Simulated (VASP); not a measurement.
## Driving VASP from ASE on CoPdO2

Do ASE scripts that read CoPdO2 from different structure formats give one answer, and do several routes find one equilibrium volume? All runs use PBEsol. Left out of this account: 1 further run (self-consistent run: a reference on another mesh). The start is a computed cell from the Materials Project.

Main program and level: VASP 6.6.1; PBEsol, spin-polarised from a ferromagnetic start (one magnetic atom a cell); plane waves and PAW (Co, Pd, O), in the first sound run; inputs show where later runs differ.

### Step 1. Starting point

The structure is trigonal, space group R-3m (No. 166). Conventional cell: a = 2.863 Å, b = 2.863 Å, c = 17.873 Å, α = 90.00°, β = 90.00°, γ = 120.00°. Nearest to Co lie 6 O at 1.92 Å. Nearest to Pd lie 2 O at 2.01 Å. Nearest to O lie 3 Co at 1.92 Å and 1 Pd at 2.01 Å. Farther neighbours and most contacts between anions are not listed.

### Step 2. Total energy, forces and stress (PBEsol, through ASE)

A single point through ASE, with the structure read from a POSCAR.

run.py

```python
import numpy as np
from ase.calculators.vasp import Vasp
from ase.io import read
from ase.dft.bandgap import bandgap

atoms = read('structure.vasp')

calc = Vasp(
    xc='pbesol',
    pp='PBE',
    prec='Accurate',
    encut=520,
    ediff=1e-06,
    nelm=100,
    ismear=-1,
    sigma=0.05,
    lreal=False,
    algo='Normal',
    nbands=25,
    ispin=2,
    lasph=True,
    lmaxmix=4,
    lorbit=11,
    lwave=False,
    lcharg=False,
    kpar=4,
    isif=2,
    pp_version='64',
    setups={'Co': '', 'Pd': '', 'O': ''},
    kpts=(12, 12, 12),
    gamma=True,
    txt='vasp.out',
    magmom=[2.0, 0.0, 0.0, 0.0],
)
atoms.calc = calc

print("energy (eV):", round(atoms.get_potential_energy(), 6))
print("Fermi level (eV):", round(calc.get_fermi_level(), 4))
print("forces (eV/A):")
print(np.round(atoms.get_forces(), 4))
print("stress (GPa, Voigt, tension positive):", np.round(atoms.get_stress() * 160.21766, 3))
print("magnetic moment (muB):", round(atoms.get_magnetic_moment(), 3))
gap, p1, p2 = bandgap(calc, direct=False)
print("gap on the mesh (eV):", round(gap, 4))
```

structure.vasp

```
CoPdO2
1.0
    1.4316899074      2.4797596602      0.0000000000
   -1.4316899074      2.4797596602      0.0000000000
    0.0000000000     -1.6531731068      5.9577715763
Co Pd O
1 1 2
Direct
    0.5000000000      0.5000000000      0.5000000000
    0.0000000000      0.0000000000      0.0000000000
    0.8875240000      0.8875240000      0.6625720000
    0.1124760000      0.1124760000      0.3374280000
```

Potentials, in the order of the species: Co, Pd and O (PBE family, release 64).

Run with:

```sh
export ASE_VASP_COMMAND="mpirun -np 4 vasp_std"
python run.py
```

What it wrote:

```text
energy (eV): -27.689858
Fermi level (eV): 7.373
forces (eV/A):
[[ 0.      0.      0.    ]
 [-0.     -0.      0.    ]
 [-0.     -0.     -0.2253]
 [-0.      0.      0.2253]]
stress (GPa, Voigt, tension positive): [ 9.769  9.769 11.212  0.    -0.     0.   ]
magnetic moment (muB): -0.0
gap on the mesh (eV): 0.0
```

Run time: 2.5 min. Hardware: 4 MPI ranks of AMD EPYC 7R43, shared host; peak memory 1.6 GiB; 10 min of CPU time.

Lines that name or quote the potential files are left out of all logs, and their timing lines are given in words.

ASE turned this into the INCAR:

```
ENCUT = 520.000000
SIGMA = 0.050000
EDIFF = 1.00e-06
ALGO = Normal
GGA = PS
PREC = Accurate
ISIF = 2
ISMEAR = -1
ISPIN = 2
KPAR = 4
LMAXMIX = 4
LORBIT = 11
NBANDS = 25
NELM = 100
MAGMOM = 1*2.0000 3*0.0000
LASPH = .TRUE.
LCHARG = .FALSE.
LWAVE = .FALSE.
LREAL = .FALSE.
```

ASE turned this into the KPOINTS:

```
KPOINTS created by Atomic Simulation Environment
0
Gamma
12 12 12
0 0 0
```

VASP's own log, vasp.out:

```text
[banner, memory and clock lines left out]
running    4 mpi-ranks, on    1 nodes
 distrk:  each k-point on    1 cores,    4 groups
 distr:  one band on    1 cores,    1 groups

 POSCAR found type information on POSCAR CoPdO
 POSCAR found :  3 types and       4 ions
|                                                                             |
|               ----> ADVICE to this user running VASP <----                  |
|                                                                             |
|     You enforced a specific xc type in the INCAR file but a different       |
|     [... a line on the potential file left out ...]
|     I HOPE YOU KNOW WHAT YOU ARE DOING!                                     |
|                                                                             |

 LDA part: xc-table for (Slater+PW92), standard interpolation
 POSCAR, INCAR and KPOINTS ok, starting setup
 FFT: planning ... GRIDC
 FFT: planning ... GRID_SOFT
 FFT: planning ... GRID
 WAVECAR not read
 entering main loop
       N       E                     dE             d eps       ncg     rms          rms(c)
DAV:   1     0.240175944989E+03    0.24018E+03   -0.14677E+04 18972   0.135E+03
DAV:   2    -0.145181182977E+02   -0.25469E+03   -0.22785E+03 20096   0.331E+02
DAV:   3    -0.329348540241E+02   -0.18417E+02   -0.17818E+02 22926   0.999E+01
DAV:   4    -0.332257686878E+02   -0.29091E+00   -0.29049E+00 21783   0.127E+01
DAV:   5    -0.332329474931E+02   -0.71788E-02   -0.71781E-02 24746   0.199E+00    0.291E+01
DAV:   6    -0.607993458170E+02   -0.27566E+02   -0.18045E+02 23782   0.151E+02    0.757E+01
DAV:   7    -0.338376157836E+02    0.26962E+02   -0.21929E+01 25908   0.744E+01    0.286E+01
DAV:   8    -0.281190259088E+02    0.57186E+01   -0.13457E+01 24199   0.105E+02    0.987E+00
DAV:   9    -0.279984217559E+02    0.12060E+00   -0.33633E+00 23765   0.150E+01    0.702E+00
DAV:  10    -0.276790188322E+02    0.31940E+00   -0.47440E-01 26250   0.119E+01    0.236E+00
DAV:  11    -0.276957729565E+02   -0.16754E-01   -0.11791E-01 21558   0.278E+00    0.129E+00
DAV:  12    -0.276958235760E+02   -0.50620E-04   -0.94121E-03 25074   0.152E+00    0.578E-01
DAV:  13    -0.276961363411E+02   -0.31277E-03   -0.23896E-03 26137   0.828E-01    0.159E-01
DAV:  14    -0.276960671951E+02    0.69146E-04   -0.48339E-04 24203   0.186E-01    0.905E-02
DAV:  15    -0.276960375244E+02    0.29671E-04   -0.21569E-04 28258   0.226E-01    0.432E-02
DAV:  16    -0.276960354143E+02    0.21100E-05   -0.30109E-05 20712   0.456E-02    0.277E-02
DAV:  17    -0.276960290843E+02    0.63300E-05   -0.77169E-06 27128   0.458E-02    0.691E-03
DAV:  18    -0.276960288957E+02    0.18863E-06   -0.12697E-06 11871   0.114E-02
   1 F= -.27696029E+02 E0= -.27689858E+02  d E =-.123421E-01  mag=     0.0000
```

OUTCAR, selected parts (step 2):

```text
ion  position               nearest neighbor table
   1  0.500  0.500  0.500-   3 1.92   4 1.92   4 1.92   4 1.92   3 1.92   3 1.92
   2  0.000  0.000  0.000-   3 2.01   4 2.01
   3  0.888  0.888  0.663-   1 1.92   1 1.92   1 1.92   2 2.01
   4  0.112  0.112  0.337-   1 1.92   1 1.92   1 1.92   2 2.01

  LATTYP: Found a trigonal (rhomboedric) cell.
 ALAT       =     6.1828814865
 COS(alpha) =     0.8927626487

 Subroutine GETGRP returns: Found 12 space group operations
 (whereof 12 operations were pure point group operations)

The static configuration has the point symmetry D_3d.

 Found    189 irreducible k-points:

   k-points           NKPTS =    189   k-points in BZ     NKDIM =    189   number of bands    NBANDS=     25

   dimension x,y,z NGX =    24 NGY =   24 NGZ =   48
   dimension x,y,z NGXF=    48 NGYF=   48 NGZF=   96

   ENCUT  =  520.0 eV  38.22 Ry    6.18 a.u.   5.32  5.32 11.50*2*pi/ulx,y,z

   NELECT =      31.0000    total number of electrons

 k-points in reciprocal lattice and weights: KPOINTS created by Atomic Simulation Env
   0.00000000  0.00000000  0.00000000       0.001
   0.08333333  0.00000000 -0.00000000       0.003
   0.16666667 -0.00000000  0.00000000       0.003
   0.25000000  0.00000000 -0.00000000       0.003
   0.33333333 -0.00000000  0.00000000       0.003
   0.41666667  0.00000000 -0.00000000       0.003
   0.50000000  0.00000000 -0.00000000       0.002
   0.08333333  0.08333333 -0.00000000       0.003
   0.16666667  0.08333333 -0.00000000       0.007
[...]
0.16666667  0.08333333  0.41666667       0.003
   0.00000000  0.00000000  0.50000000       0.001

 average (electrostatic) potential at core
       1 -81.3386       2 -73.1299       3 -69.1329       4 -69.1329

 E-fermi :   7.3730

 spin component 1
 k-point     1 :       0.0000    0.0000    0.0000
  band No.  band energies     occupation
    ...
     12       5.6871      1.00000
     13       5.6871      1.00000
     14       5.9231      1.00000
     15       5.9231      1.00000
     16       6.4154      1.00000
     17       9.3360      0.00000
     18       9.3360      0.00000
     19      10.1162      0.00000
     20      13.5751      0.00000
     21      16.4248      0.00000
    ...

 k-point     2 :       0.0833    0.0000   -0.0000
  band No.  band energies     occupation
    ...
     12       5.5864      1.00000
     13       5.6859      1.00000
     14       6.0143      1.00000
     15       6.1198      1.00000
     16       6.4417      1.00000
     17       9.1595      0.00000
     18       9.2745      0.00000
     19      10.2385      0.00000
     20      13.9219      0.00000
     21      16.6123      0.00000
    ...

 k-point     3 :       0.1667   -0.0000    0.0000
  band No.  band energies     occupation
    ...
     12       5.3069      1.00000
     13       5.6724      1.00000
     14       6.1352      1.00000
     15       6.4682      1.00000
     16       6.5304      1.00000
     17       8.7901      0.00000
     18       9.1240      0.00000
     19      10.4977      0.00000
     20      14.7763      0.00000
     21      17.1324      0.00000
    ...

 k-point     4 :       0.2500    0.0000   -0.0000
  band No.  band energies     occupation
    ...
     12       5.6719      1.00000
     13       5.8059      1.00000
     14       6.2149      1.00000
     15       6.6576      1.00000
     16       6.7020      1.00000
     17       8.4990      0.00000
     18       8.9715      0.00000
     19      10.7045      0.00000
     20      15.8373      0.00000
     21      17.7496      0.00000
    ...

 k-point     5 :       0.3333   -0.0000    0.0000
  band No.  band energies     occupation
    ...
     12       5.7485      1.00000
     13       6.3432      1.00000
     14       6.4530      1.00000
     15       6.7153      1.00000
     16       6.8205      0.99998
     17       8.4272      0.00000
     18       8.8987      0.00000
     19      10.7823      0.00000
     20      16.8350      0.00000
     21      17.5016      0.00000
    ...

 k-point     6 :       0.4167    0.0000   -0.0000
  band No.  band energies     occupation
    ...
     11       5.8411      1.00000
     12       5.8958      1.00000
     13       6.5478      1.00000
     14       6.6454      1.00000
     15       6.7818      0.99999
     16       7.5413      0.03341
     17       8.5020      0.00000
     18       8.8988      0.00000
     19      10.7534      0.00000
     20      16.0828      0.00000
    ...

  Total       -2.5792866     -2.5792866     -2.9603297      0.0000000     -0.0000000      0.0000000
  in kB      -97.6872274    -97.6872274   -112.1187538      0.0000000     -0.0000000      0.0000000
  external PRESSURE =    -102.4977362 kB  Pullay stress =       0.0000000 kB

  energy-cutoff  :      520.00
  volume of cell :       42.30
      direct lattice vectors                 reciprocal lattice vectors
     1.431689907  2.479759660  0.000000000     0.349237637  0.201632444  0.055949331
    -1.431689907  2.479759660  0.000000000    -0.349237637  0.201632444  0.055949331
     0.000000000 -1.653173107  5.957771576     0.000000000  0.000000000  0.167847993

 POSITION                                       TOTAL-FORCE (eV/Angst)
 -----------------------------------------------------------------------------------
      0.00000      1.65317      2.97889         0.000000      0.000000      0.000000
      0.00000      0.00000      0.00000        -0.000000     -0.000000      0.000000
      0.00000      3.30635      3.94745        -0.000000     -0.000000     -0.225307
      0.00000      0.00000      2.01032        -0.000000      0.000000      0.225307
 -----------------------------------------------------------------------------------
    total drift:                               -0.000000      0.000000     -0.000000

  FREE ENERGIE OF THE ION-ELECTRON SYSTEM (eV)
  ---------------------------------------------------
  free  energy   TOTEN  =       -27.6960288957 eV

  energy  without entropy=      -27.6836867525  energy(sigma->0) =      -27.68985782

 total charge
# of ion       s       p       d       tot
------------------------------------------
    1        0.422   0.640   7.316   8.378
    2        0.456   0.448   8.436   9.340
    3        1.555   3.404   0.000   4.959
    4        1.555   3.404   0.000   4.959
--------------------------------------------------
tot          3.988   7.896  15.752  27.636

 magnetization (x)
# of ion       s       p       d       tot
------------------------------------------
    1        0.000   0.000  -0.000  -0.000
    2        0.000   0.000   0.000   0.000
    3       -0.000  -0.000   0.000  -0.000
    4       -0.000  -0.000   0.000  -0.000
--------------------------------------------------
tot          0.000  -0.000  -0.000  -0.000

[... 6 further parts left out ...]
```

The moments of the start collapse, so the state is non-magnetic; other starts or orders were not tried. The PAW data sets were made with PBE, which is usual practice but a small mismatch for other functionals. At this level the cell is under a tension of 10.2 GPa, so at these settings it is away from equilibrium. Oxides and halides of Co are often magnetic insulators, and a metal at this level, without U or exact exchange, may be an artefact.

Numbers from this step:

- electronic steps: 18
- electrons: 31
- bands: 25
- irreducible k points: 189
- symmetry operations: 12
- free energy (TOTEN): -27.70 eV
- energy at zero smearing: -27.69 eV
- Fermi energy: 7.373 eV
- pressure: -10.25 GPa
- metallic: yes

The spin moment in the PAW sphere vanishes on all atoms.

Force by atom:

| atom | x (eV/Å) | y (eV/Å) | z (eV/Å) | size |
| --- | --- | --- | --- | --- |
| Co1 | 0.000 | 0.000 | 0.000 | 0.000 |
| Pd2 | 0.000 | 0.000 | 0.000 | 0.000 |
| O3 | 0.000 | 0.000 | -0.225 | 0.225 |
| O4 | 0.000 | 0.000 | 0.225 | 0.225 |

The pressure is -10.25 GPa and the largest force 0.225 eV/Å, so the cell is not at a minimum at these settings.

(Continued in part 2 of 5.)

[Lines on the potential files, build, host, timing and source positions are cut from VASP's logs without a mark.]

[Logs are printed without paths, hosts, clocks, repeated set-up lines and the standing remarks that a program may print on its own settings, such as how far it seeks lower states.]

[Hosts, paths, dates, database ids (printed as entryN), source tags and the programs' standing remarks are cut or masked in the printed files.]

[A measured line is paired with the nearest computed mode of its activity, which favours agreement.]

[In band tables of VASP the shares of atoms and orbitals are scaled to a sum of 1 inside the atoms' spheres.]
